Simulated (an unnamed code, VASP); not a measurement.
# Two plane-wave programs on Cu3Pd

INCAR

```
SYSTEM = Cu3Pd
PREC = Accurate
ENCUT = 600
EDIFF = 1E-7
ISMEAR = 0
SIGMA = 0.1
LREAL = .FALSE.
LASPH = .TRUE.
NELM = 100
ALGO = Normal
ISIF = 3
LWAVE = .FALSE.
LCHARG = .FALSE.
IBRION = 2
NSW = 100
EDIFFG = -0.05
```

File KPOINTS:

```
Automatic mesh
0
G
  6 6 6
  0 0 0
```

Contents of POSCAR:

```
Cu3Pd
1.0
    3.7220000000      0.0000000000      0.0000000000
    0.0000000000      3.7220000000      0.0000000000
    0.0000000000      0.0000000000      3.7220000000
Cu Pd
3 1
Direct
    0.0000000000      0.5000000000      0.5000000000
    0.5000000000      0.0000000000      0.5000000000
    0.5000000000      0.5000000000      0.0000000000
    0.0000000000      0.0000000000      0.0000000000
```

Input for the unnamed code:

```yaml
crystal:
  lattice:
    - [3.722, 0.0, 0.0]
    - [0.0, 3.722, 0.0]
    - [0.0, 0.0, 3.722]
  atoms:
    - { symbol: Cu, position: [0.0, 0.5, 0.5] }
    - { symbol: Cu, position: [0.5, 0.0, 0.5] }
    - { symbol: Cu, position: [0.5, 0.5, 0.0] }
    - { symbol: Pd, position: [0.0, 0.0, 0.0] }
basis:
  ecutwfc: 420
kpoints:
  mp_grid: { grid: [6, 6, 6] }
hamiltonian:
  xc: lda
scf:
  occupations: { method: gaussian, width: 0.1 }
output:
  forces: true
  stress: true
  eigenvalues: true
relax:
  adjacent_minimum: "off"
  f_tol: 0.05
  max_steps: 80
  cell: { stress_tol: 0.5 }
```

Alike in both runs: task relaxation of cell and atoms; functional LDA; k mesh 6 × 6 × 6; occupations gaussian, width 0.1 eV; no spin polarisation.

```csv
,VASP,unnamed code
version,VASP 6.6.1,unnamed code
potentials or method,"VASP PAW LDA potentials, release 64 (Cu, Pd)","scalar-relativistic, plane waves, PAW"
plane-wave cutoff (eV),600,420
valence electrons in the cell,43,75
```

|  | VASP | unnamed code | unnamed code less VASP |
| --- | --- | --- | --- |
| gap on the k mesh at the Fermi level, each at its own relaxed structure (eV) | none | none | - |
| relaxed volume (Å³/atom) | 11.82 | 11.77 | -0.054 |
| relaxed cell length with the largest relative difference (Å) | 3.616 | 3.611 | -0.0055 |
| energy change over the relaxation (meV/atom) | -50 | -55 | -4.9 |

A gap of «none» marks a metal or a gap that the smearing closes. The two sets of potentials don't hold the same shells in valence.

 LDA usually gives volumes a few per cent too small. Zero-point motion and thermal expansion aren't in these numbers.

Time and hardware:

- unnamed code: 19 s of wall time on 1 thread of an Arm Neoverse V1, started by `dft run input.yaml --threads 1 --pin off --max-ram 3072MiB --backend cpu --events-out ev --progress --plain --runs-dir out`.

Each time is that of a single run on a shared host, so it is rough. The unnamed code's time covers its whole relaxation, of 5 steps. The unnamed code was a development build. These times show the scale of the cost.
